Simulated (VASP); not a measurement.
# Cr (Chromium): convergence with the k-mesh and SCF solver

How sensitive are energy and pressure of Cr (Chromium) to the k-mesh and SCF solver? The series runs use PBE. The k-mesh tried: 3 3 3; 4 4 4; 6 6 6; 7 7 7; 9 9 9; 13 13 13; 16 16 16; 20 20 20. The SCF solver tried: ALGO = Normal; ALGO = Fast; ALGO = VeryFast; ALGO = All; ALGO = Damped; AMIX = 0.1, BMIX = 0.01; AMIX = 0.8; IMIX = 1, AMIX = 0.2. The start is a cell from a database of measured crystal structures.

Program: VASP 6.6.1. Level of theory: PBE, spin-polarised from a ferromagnetic start (one magnetic atom a cell); plane waves and PAW (Cr_pv). Results are calculated unless marked as measured.

### 1. The starting structure

The structure is cubic, space group Im-3m (No. 229). The conventional cell has a = 2.884 Å, b = 2.884 Å, c = 2.884 Å, α = 90.00°, β = 90.00°, γ = 90.00°. Cr has 8 Cr at 2.50 Å nearest.

Coordinates:

```cif
data_structure
_symmetry_space_group_name_H-M 'Im-3m'
_symmetry_Int_Tables_number 229
_cell_length_a 2.8839
_cell_length_b 2.8839
_cell_length_c 2.8839
_cell_angle_alpha 90.000
_cell_angle_beta 90.000
_cell_angle_gamma 90.000
_cell_volume 23.99
loop_
_atom_site_label
_atom_site_type_symbol
_atom_site_symmetry_multiplicity
_atom_site_Wyckoff_symbol
_atom_site_fract_x
_atom_site_fract_y
_atom_site_fract_z
_atom_site_occupancy
Cr1 Cr 2 a 0.00000 0.00000 0.00000 1
```

### 2. K-mesh: 3 3 3

The sum over the zone converges with the mesh, fast for insulators and slowly for metals. PBE, the usual starting point, adds the gradient of the density.

The input, INCAR:

```
SYSTEM = Cr
PREC = Accurate
ENCUT = 400
EDIFF = 1E-06
NELM = 100
ISMEAR = -1
SIGMA = 0.05
LREAL = .FALSE.
ALGO = Normal
GGA = PE
NBANDS = 12
ISPIN = 2
MAGMOM = 3
LMAXMIX = 4
LORBIT = 11
LWAVE = .FALSE.
LCHARG = .FALSE.
KPAR = 2
ISIF = 2
```

The input, POSCAR:

```
Cr
1.0
   -1.4419500000      1.4419500000      1.4419500000
    1.4419500000     -1.4419500000      1.4419500000
    1.4419500000      1.4419500000     -1.4419500000
Cr
1
Direct
    0.0000000000      0.0000000000      0.0000000000
```

The input, KPOINTS:

```
Automatic mesh
0
Gamma
3 3 3
0 0 0
```

The projector-augmented-wave data sets are Cr_pv (PBE family, release 64).

Started as:

```sh
$ mpirun -np 2 vasp_std
```

The program printed:

```text
[banner, memory and clock lines left out]
running    2 mpi-ranks, on    1 nodes
 distrk:  each k-point on    1 cores,    2 groups
 distr:  one band on    1 cores,    1 groups

 POSCAR found type information on POSCAR Cr
 POSCAR found :  1 types and       1 ions
 LDA part: xc-table for (Slater+PW92), standard interpolation
 POSCAR, INCAR and KPOINTS ok, starting setup
 FFT: planning ... GRIDC
 FFT: planning ... GRID_SOFT
 FFT: planning ... GRID
 WAVECAR not read
 entering main loop
       N       E                     dE             d eps       ncg     rms          rms(c)
DAV:   1     0.739158600286E+02    0.73916E+02   -0.62042E+03   196   0.950E+02
DAV:   2    -0.851721478494E+01   -0.82433E+02   -0.79795E+02   204   0.277E+02
DAV:   3    -0.969497986595E+01   -0.11778E+01   -0.11764E+01   204   0.394E+01
DAV:   4    -0.970138703727E+01   -0.64072E-02   -0.64071E-02   200   0.285E+00
DAV:   5    -0.970146766553E+01   -0.80628E-04   -0.80628E-04   208   0.294E-01    0.192E+01
DAV:   6    -0.914405296805E+01    0.55741E+00   -0.50280E+00   192   0.361E+01    0.395E+00
DAV:   7    -0.921813112973E+01   -0.74078E-01   -0.34183E-01   192   0.423E+00    0.276E+00
DAV:   8    -0.923182080734E+01   -0.13690E-01   -0.92863E-03   192   0.136E+00    0.854E-01
DAV:   9    -0.922370882067E+01    0.81120E-02   -0.16254E-03   200   0.660E-01    0.541E-01
DAV:  10    -0.922516863878E+01   -0.14598E-02   -0.19456E-04   192   0.191E-01    0.149E-01
DAV:  11    -0.922527606333E+01   -0.10742E-03   -0.42338E-05   196   0.954E-02    0.353E-02
DAV:  12    -0.922527854779E+01   -0.24845E-05   -0.19366E-06   172   0.175E-02    0.192E-02
DAV:  13    -0.922527551569E+01    0.30321E-05   -0.45100E-07   112   0.629E-03    0.299E-03
DAV:  14    -0.922527516703E+01    0.34866E-06   -0.59826E-08    96   0.246E-03
   1 F= -.92252752E+01 E0= -.92201044E+01  d E =-.103416E-01  mag=    -0.3693
```

Elapsed: 1 s, on 2 MPI ranks of Intel Xeon 6975P-C (Granite Rapids), shared host; peak memory 0.21 GiB.

Lines that name or quote the potential files are left out of all logs, and their timing lines are given in words.

From OUTCAR (step 2):

```text
ion  position               nearest neighbor table
   1  0.000  0.000  0.000-

  LATTYP: Found a body centered cubic cell.
 ALAT       =     2.8839000000

 Subroutine GETGRP returns: Found 48 space group operations
 (whereof 48 operations were pure point group operations)

The static configuration has the point symmetry O_h .

 Found      4 irreducible k-points:

   k-points           NKPTS =      4   k-points in BZ     NKDIM =      4   number of bands    NBANDS=     12

   dimension x,y,z NGX =    16 NGY =   16 NGZ =   16
   dimension x,y,z NGXF=    32 NGYF=   32 NGZF=   32

   ENCUT  =  400.0 eV  29.40 Ry    5.42 a.u.   4.07  4.07  4.07*2*pi/ulx,y,z

   NELECT =      12.0000    total number of electrons

 k-points in reciprocal lattice and weights: Automatic mesh
   0.00000000  0.00000000  0.00000000       0.037
   0.33333333  0.00000000  0.00000000       0.444
   0.33333333  0.33333333  0.00000000       0.296
  -0.33333333  0.33333333  0.33333333       0.222

 average (electrostatic) potential at core
       1 -66.6729

 E-fermi :  10.6298

 spin component 1
 k-point     1 :       0.0000    0.0000    0.0000
  band No.  band energies     occupation
    ...
      3     -32.4060      1.00000
      4       2.7779      1.00000
      5       9.6178      1.00000
      6       9.6178      1.00000
      7       9.6178      1.00000
      8      11.3967      0.00000
      9      11.3967      0.00000
     10      17.3889      0.00000
     11      32.5255      0.00000
     12      32.5255      0.00000

 k-point     2 :       0.3333    0.0000    0.0000
  band No.  band energies     occupation
    ...
      2     -32.5977      1.00000
      3     -32.4080      1.00000
      4       5.9432      1.00000
      5       8.4958      1.00000
      6       9.5987      1.00000
      7      11.2996      0.00000
      8      11.5930      0.00000
      9      12.0928      0.00000
     10      17.3871      0.00000
     11      23.7355      0.00000
    ...

 k-point     3 :       0.3333    0.3333    0.0000
  band No.  band energies     occupation
    ...
      2     -32.9580      1.00000
      3     -32.5052      1.00000
      4       7.7387      1.00000
      5       8.4089      1.00000
      6       8.4089      1.00000
      7      11.7088      0.00000
      8      11.7088      0.00000
      9      17.3797      0.00000
     10      18.7501      0.00000
     11      18.7501      0.00000
    ...

 k-point     4 :      -0.3333    0.3333    0.3333
  band No.  band energies     occupation
    ...
      2     -32.8161      1.00000
      3     -32.8161      1.00000
      4       7.0767      1.00000
      5       7.4365      1.00000
      6      10.9672      0.00117
      7      10.9672      0.00117
      8      11.9232      0.00000
      9      14.9388      0.00000
     10      17.3894      0.00000
     11      24.9253      0.00000
    ...

 spin component 2
 k-point     1 :       0.0000    0.0000    0.0000
  band No.  band energies     occupation
    ...
      3     -32.7707      1.00000
      4       2.6662      1.00000
      5       9.1876      1.00000
      6       9.1876      1.00000
      7       9.1876      1.00000
      8      11.2272      0.00001
      9      11.2272      0.00001
     10      16.8858      0.00000
     11      32.4257      0.00000
     12      32.4257      0.00000

 k-point     2 :       0.3333    0.0000    0.0000
  band No.  band energies     occupation
    ...
      2     -32.9619      1.00000
      3     -32.7722      1.00000
      4       5.7625      1.00000
      5       8.0931      1.00000
      6       9.3912      1.00000
      7      11.0261      0.00036
      8      11.4091      0.00000
      9      11.6408      0.00000
     10      16.8843      0.00000
     11      23.5403      0.00000
    ...

  Total       -0.1055353     -0.1055353     -0.1055353      0.0000000     -0.0000000     -0.0000000
  in kB      -14.0993073    -14.0993073    -14.0993073      0.0000000     -0.0000000     -0.0000000
  external PRESSURE =     -14.0993073 kB  Pullay stress =       0.0000000 kB

  energy-cutoff  :      400.00
  volume of cell :       11.99
      direct lattice vectors                 reciprocal lattice vectors
    -1.441950000  1.441950000  1.441950000     0.000000000  0.346752661  0.346752661
     1.441950000 -1.441950000  1.441950000     0.346752661  0.000000000  0.346752661
     1.441950000  1.441950000 -1.441950000     0.346752661  0.346752661  0.000000000

 POSITION                                       TOTAL-FORCE (eV/Angst)
 -----------------------------------------------------------------------------------
      0.00000      0.00000      0.00000         0.000000     -0.000000     -0.000000
 -----------------------------------------------------------------------------------
    total drift:                                0.000000     -0.000000     -0.000000

  FREE ENERGIE OF THE ION-ELECTRON SYSTEM (eV)
  ---------------------------------------------------
  free  energy   TOTEN  =        -9.2252751670 eV

  energy  without entropy=       -9.2149335682  energy(sigma->0) =       -9.22010437

 total charge
# of ion       s       p       d       tot
------------------------------------------
    1        0.453   6.436   4.064  10.953

 magnetization (x)
# of ion       s       p       d       tot
------------------------------------------
    1        0.000  -0.016  -0.338  -0.354

[... 2 further parts left out ...]
```

The cell holds one magnetic atom, so no antiferromagnetic order fits into it. Experiment finds antiferromagnetic order in this phase (below 311 K, arxiv:1103.0161), so this ferromagnetic run describes another state. LASPH is off, so gradient terms of the non-spherical density inside the spheres are left out; for open d or f shells this can shift gaps and moments.

Numbers from this step:

* SCF cycles: 14
* electrons: 12
* bands: 12
* irreducible k-points: 4
* symmetry operations: 48
* free energy (TOTEN): -9.225 eV
* energy at zero smearing: -9.220 eV
* Fermi energy: 10.63 eV
* pressure: -1.410 GPa
* moment of the cell, from the last line of the log: -0.3693 μB
* metallic: yes

Spin moment in the PAW sphere by atom:

```
atom  spin moment in the PAW sphere (μB)
 Cr1                              -0.354
```

The series starts at -9.2201 eV an atom and -1.41 GPa, after 14 cycles in 1 s.

### 3. K-mesh: 4 4 4

INCAR is that of step 2.

POSCAR is that of step 2.

The input, KPOINTS:

```
Automatic mesh
0
Gamma
4 4 4
0 0 0
```

Started as:

```sh
$ mpirun -np 2 vasp_std
```

The program printed:

```text
[... set-up lines as in an earlier step ...]
 entering main loop
       N       E                     dE             d eps       ncg     rms          rms(c)
DAV:   1     0.699722546784E+02    0.69972E+02   -0.59488E+03   384   0.941E+02
DAV:   2    -0.873372347300E+01   -0.78706E+02   -0.76808E+02   400   0.268E+02
DAV:   3    -0.968946872365E+01   -0.95575E+00   -0.95151E+00   424   0.360E+01
DAV:   4    -0.969468888030E+01   -0.52202E-02   -0.52199E-02   412   0.256E+00
[...]
DAV:  12    -0.945428002645E+01    0.36193E-05   -0.89381E-07   288   0.897E-03    0.893E-03
DAV:  13    -0.945427804498E+01    0.19815E-05   -0.28647E-07   192   0.513E-03    0.107E-03
DAV:  14    -0.945427801650E+01    0.28474E-07   -0.20878E-08   192   0.198E-03
   1 F= -.94542780E+01 E0= -.94541722E+01  d E =-.211591E-03  mag=     0.0000
```

Elapsed: 1.2 s, on 2 MPI ranks; peak memory 0.2 GiB.

OUTCAR, selected parts (step 3):

```text
  Total       -0.8773251     -0.8773251     -0.8773251     -0.0000000     -0.0000000      0.0000000
  in kB     -117.2088893   -117.2088893   -117.2088893     -0.0000000     -0.0000000      0.0000000
  external PRESSURE =    -117.2088893 kB  Pullay stress =       0.0000000 kB

 POSITION                                       TOTAL-FORCE (eV/Angst)
 -----------------------------------------------------------------------------------
      0.00000      0.00000      0.00000         0.000000      0.000000     -0.000000
 -----------------------------------------------------------------------------------
    total drift:                                0.000000      0.000000     -0.000000

  FREE ENERGIE OF THE ION-ELECTRON SYSTEM (eV)
  ---------------------------------------------------
  free  energy   TOTEN  =        -9.4542780165 eV

  energy  without entropy=       -9.4540664258  energy(sigma->0) =       -9.45417222

 magnetization (x)
# of ion       s       p       d       tot
------------------------------------------
    1       -0.000   0.000   0.000   0.000

[... 1 part as in an earlier step ...]

[... 2 further parts left out ...]
[key lines of the parts left out:]
E-fermi :  10.5641
```

The moments of the start collapse, so the state is non-magnetic; other starts or orders were not tried.

Against the run before the energy moves by -234.07 meV an atom and the pressure by -10.31 GPa, after 14 cycles in 1.2 s.

### 4. K-mesh: 6 6 6

INCAR is that of step 3.

POSCAR is that of step 3.

The input, KPOINTS:

```
Automatic mesh
0
Gamma
6 6 6
0 0 0
```

Started as:

```sh
$ mpirun -np 2 vasp_std
```

The program printed:

```text
[... set-up lines as in an earlier step ...]
 entering main loop
       N       E                     dE             d eps       ncg     rms          rms(c)
DAV:   1     0.686932294869E+02    0.68693E+02   -0.59938E+03   776   0.947E+02
DAV:   2    -0.876699233086E+01   -0.77460E+02   -0.74444E+02   792   0.267E+02
DAV:   3    -0.972473787845E+01   -0.95775E+00   -0.95290E+00   852   0.363E+01
DAV:   4    -0.972958654056E+01   -0.48487E-02   -0.48485E-02   828   0.252E+00
[...]
DAV:  10    -0.954395085223E+01   -0.36407E-03   -0.35754E-04   800   0.200E-01    0.462E-02
DAV:  11    -0.954396023829E+01   -0.93861E-05   -0.21723E-05   812   0.425E-02    0.213E-02
DAV:  12    -0.954395948228E+01    0.75601E-06   -0.79522E-07   572   0.782E-03
   1 F= -.95439595E+01 E0= -.95419077E+01  d E =-.410356E-02  mag=     0.0000
```

Wall time 1.2 s (2 MPI ranks); peak memory 0.21 GiB.

OUTCAR, selected parts (step 4):

```text
  Total       -0.9157205     -0.9157205     -0.9157205     -0.0000000      0.0000000     -0.0000000
  in kB     -122.3384391   -122.3384391   -122.3384391     -0.0000000      0.0000000     -0.0000000
  external PRESSURE =    -122.3384391 kB  Pullay stress =       0.0000000 kB

 POSITION                                       TOTAL-FORCE (eV/Angst)
 -----------------------------------------------------------------------------------
      0.00000      0.00000      0.00000         0.000000      0.000000      0.000000
 -----------------------------------------------------------------------------------
    total drift:                                0.000000      0.000000     -0.000000

  FREE ENERGIE OF THE ION-ELECTRON SYSTEM (eV)
  ---------------------------------------------------
  free  energy   TOTEN  =        -9.5439594823 eV

  energy  without entropy=       -9.5398559189  energy(sigma->0) =       -9.54190770

 magnetization (x)
# of ion       s       p       d       tot
------------------------------------------
    1        0.000  -0.000   0.000   0.000

[... 1 part as in an earlier step ...]

[... 2 further parts left out ...]
[key lines of the parts left out:]
E-fermi :  10.4890
```

Against the run before the energy moves by -87.74 meV an atom and the pressure by -0.51 GPa, after 12 cycles in 1.2 s.

### 5. K-mesh: 7 7 7

INCAR is that of step 4.

POSCAR is that of step 4.

The input, KPOINTS:

```
Automatic mesh
0
Gamma
7 7 7
0 0 0
```

Started as:

```sh
$ mpirun -np 2 vasp_std
```

The program printed:

```text
[... set-up lines as in an earlier step ...]
 entering main loop
       N       E                     dE             d eps       ncg     rms          rms(c)
DAV:   1     0.681553081575E+02    0.68155E+02   -0.59341E+03   988   0.934E+02
DAV:   2    -0.871581415991E+01   -0.76871E+02   -0.74179E+02   976   0.268E+02
DAV:   3    -0.974080452435E+01   -0.10250E+01   -0.10207E+01  1084   0.367E+01
DAV:   4    -0.974592022025E+01   -0.51157E-02   -0.51156E-02  1012   0.256E+00
[...]
DAV:  11    -0.947777325218E+01   -0.10881E-04   -0.13937E-05  1056   0.364E-02    0.207E-02
DAV:  12    -0.947777039494E+01    0.28572E-05   -0.28337E-06   924   0.179E-02    0.482E-03
DAV:  13    -0.947777028732E+01    0.10761E-06   -0.80994E-07   608   0.104E-02
   1 F= -.94777703E+01 E0= -.94714208E+01  d E =-.126990E-01  mag=     0.0005
```

It took 1.4 s on 2 MPI ranks; peak memory 0.21 GiB; 1.7 s of CPU time.

OUTCAR, selected parts (step 5):

```text
  Total       -0.8229053     -0.8229053     -0.8229053     -0.0000000     -0.0000000     -0.0000000
  in kB     -109.9385140   -109.9385140   -109.9385140     -0.0000000     -0.0000000     -0.0000000
  external PRESSURE =    -109.9385140 kB  Pullay stress =       0.0000000 kB

  FREE ENERGIE OF THE ION-ELECTRON SYSTEM (eV)
  ---------------------------------------------------
  free  energy   TOTEN  =        -9.4777702873 eV

  energy  without entropy=       -9.4650713261  energy(sigma->0) =       -9.47142081

 magnetization (x)
# of ion       s       p       d       tot
------------------------------------------
    1       -0.000   0.000   0.001   0.001

[... 2 parts as in an earlier step ...]

[... 2 further parts left out ...]
[key lines of the parts left out:]
E-fermi :  10.5283
```

Against the run before the energy moves by +70.49 meV an atom and the pressure by +1.24 GPa, after 13 cycles in 1.4 s.

### 6. K-mesh: 9 9 9

INCAR is that of step 5.

POSCAR is that of step 5.

The input, KPOINTS:

```
Automatic mesh
0
Gamma
9 9 9
0 0 0
```

Started as:

```sh
$ mpirun -np 2 vasp_std
```

The program printed:

```text
[... set-up lines as in an earlier step ...]
 entering main loop
       N       E                     dE             d eps       ncg     rms          rms(c)
DAV:   1     0.686330580681E+02    0.68633E+02   -0.60874E+03  1692   0.947E+02
DAV:   2    -0.869799375654E+01   -0.77331E+02   -0.74729E+02  1736   0.268E+02
DAV:   3    -0.974183373930E+01   -0.10438E+01   -0.10391E+01  1884   0.373E+01
DAV:   4    -0.974710921858E+01   -0.52755E-02   -0.52754E-02  1776   0.260E+00
[...]
DAV:  12    -0.950757437991E+01    0.12916E-05   -0.34408E-06  1468   0.158E-02    0.561E-03
DAV:  13    -0.950757307595E+01    0.13040E-05   -0.77503E-07  1056   0.962E-03    0.326E-03
DAV:  14    -0.950757291576E+01    0.16018E-06   -0.63559E-08   840   0.347E-03
   1 F= -.95075729E+01 E0= -.95037397E+01  d E =-.766647E-02  mag=    -0.0000
```

Run time: 1.6 s. Hardware: 2 MPI ranks; peak memory 0.21 GiB; 2.2 s of CPU time.

Parts of OUTCAR (step 6):

```text
  Total       -0.8211129     -0.8211129     -0.8211129      0.0000000      0.0000000     -0.0000000
  in kB     -109.6990490   -109.6990490   -109.6990490      0.0000000      0.0000000     -0.0000000
  external PRESSURE =    -109.6990490 kB  Pullay stress =       0.0000000 kB

 POSITION                                       TOTAL-FORCE (eV/Angst)
 -----------------------------------------------------------------------------------
      0.00000      0.00000      0.00000         0.000000      0.000000      0.000000
 -----------------------------------------------------------------------------------
    total drift:                               -0.000000     -0.000000     -0.000000

  FREE ENERGIE OF THE ION-ELECTRON SYSTEM (eV)
  ---------------------------------------------------
  free  energy   TOTEN  =        -9.5075729158 eV

  energy  without entropy=       -9.4999064487  energy(sigma->0) =       -9.50373968

 magnetization (x)
# of ion       s       p       d       tot
------------------------------------------
    1       -0.000  -0.000   0.000   0.000

[... 1 part as in an earlier step ...]

[... 2 further parts left out ...]
[key lines of the parts left out:]
E-fermi :  10.4566
```

Against the run before the energy moves by -32.32 meV an atom and the pressure by +0.02 GPa, after 14 cycles in 1.6 s.

[end of part 1 of 3]

[Lines on the potential files, build, host, timing and source positions are cut from VASP's logs without a mark.]

[Logs are printed without paths, hosts, clocks, repeated set-up lines and the standing remarks that a program may print on its own settings, such as how far it seeks lower states.]

[Hosts, paths, dates, database ids (printed as entryN), source tags and the programs' standing remarks are cut or masked in the printed files.]

[A measured line is paired with the nearest computed mode of its activity, which favours agreement.]

[In band tables of VASP the shares of atoms and orbitals are scaled to a sum of 1 inside the atoms' spheres.]
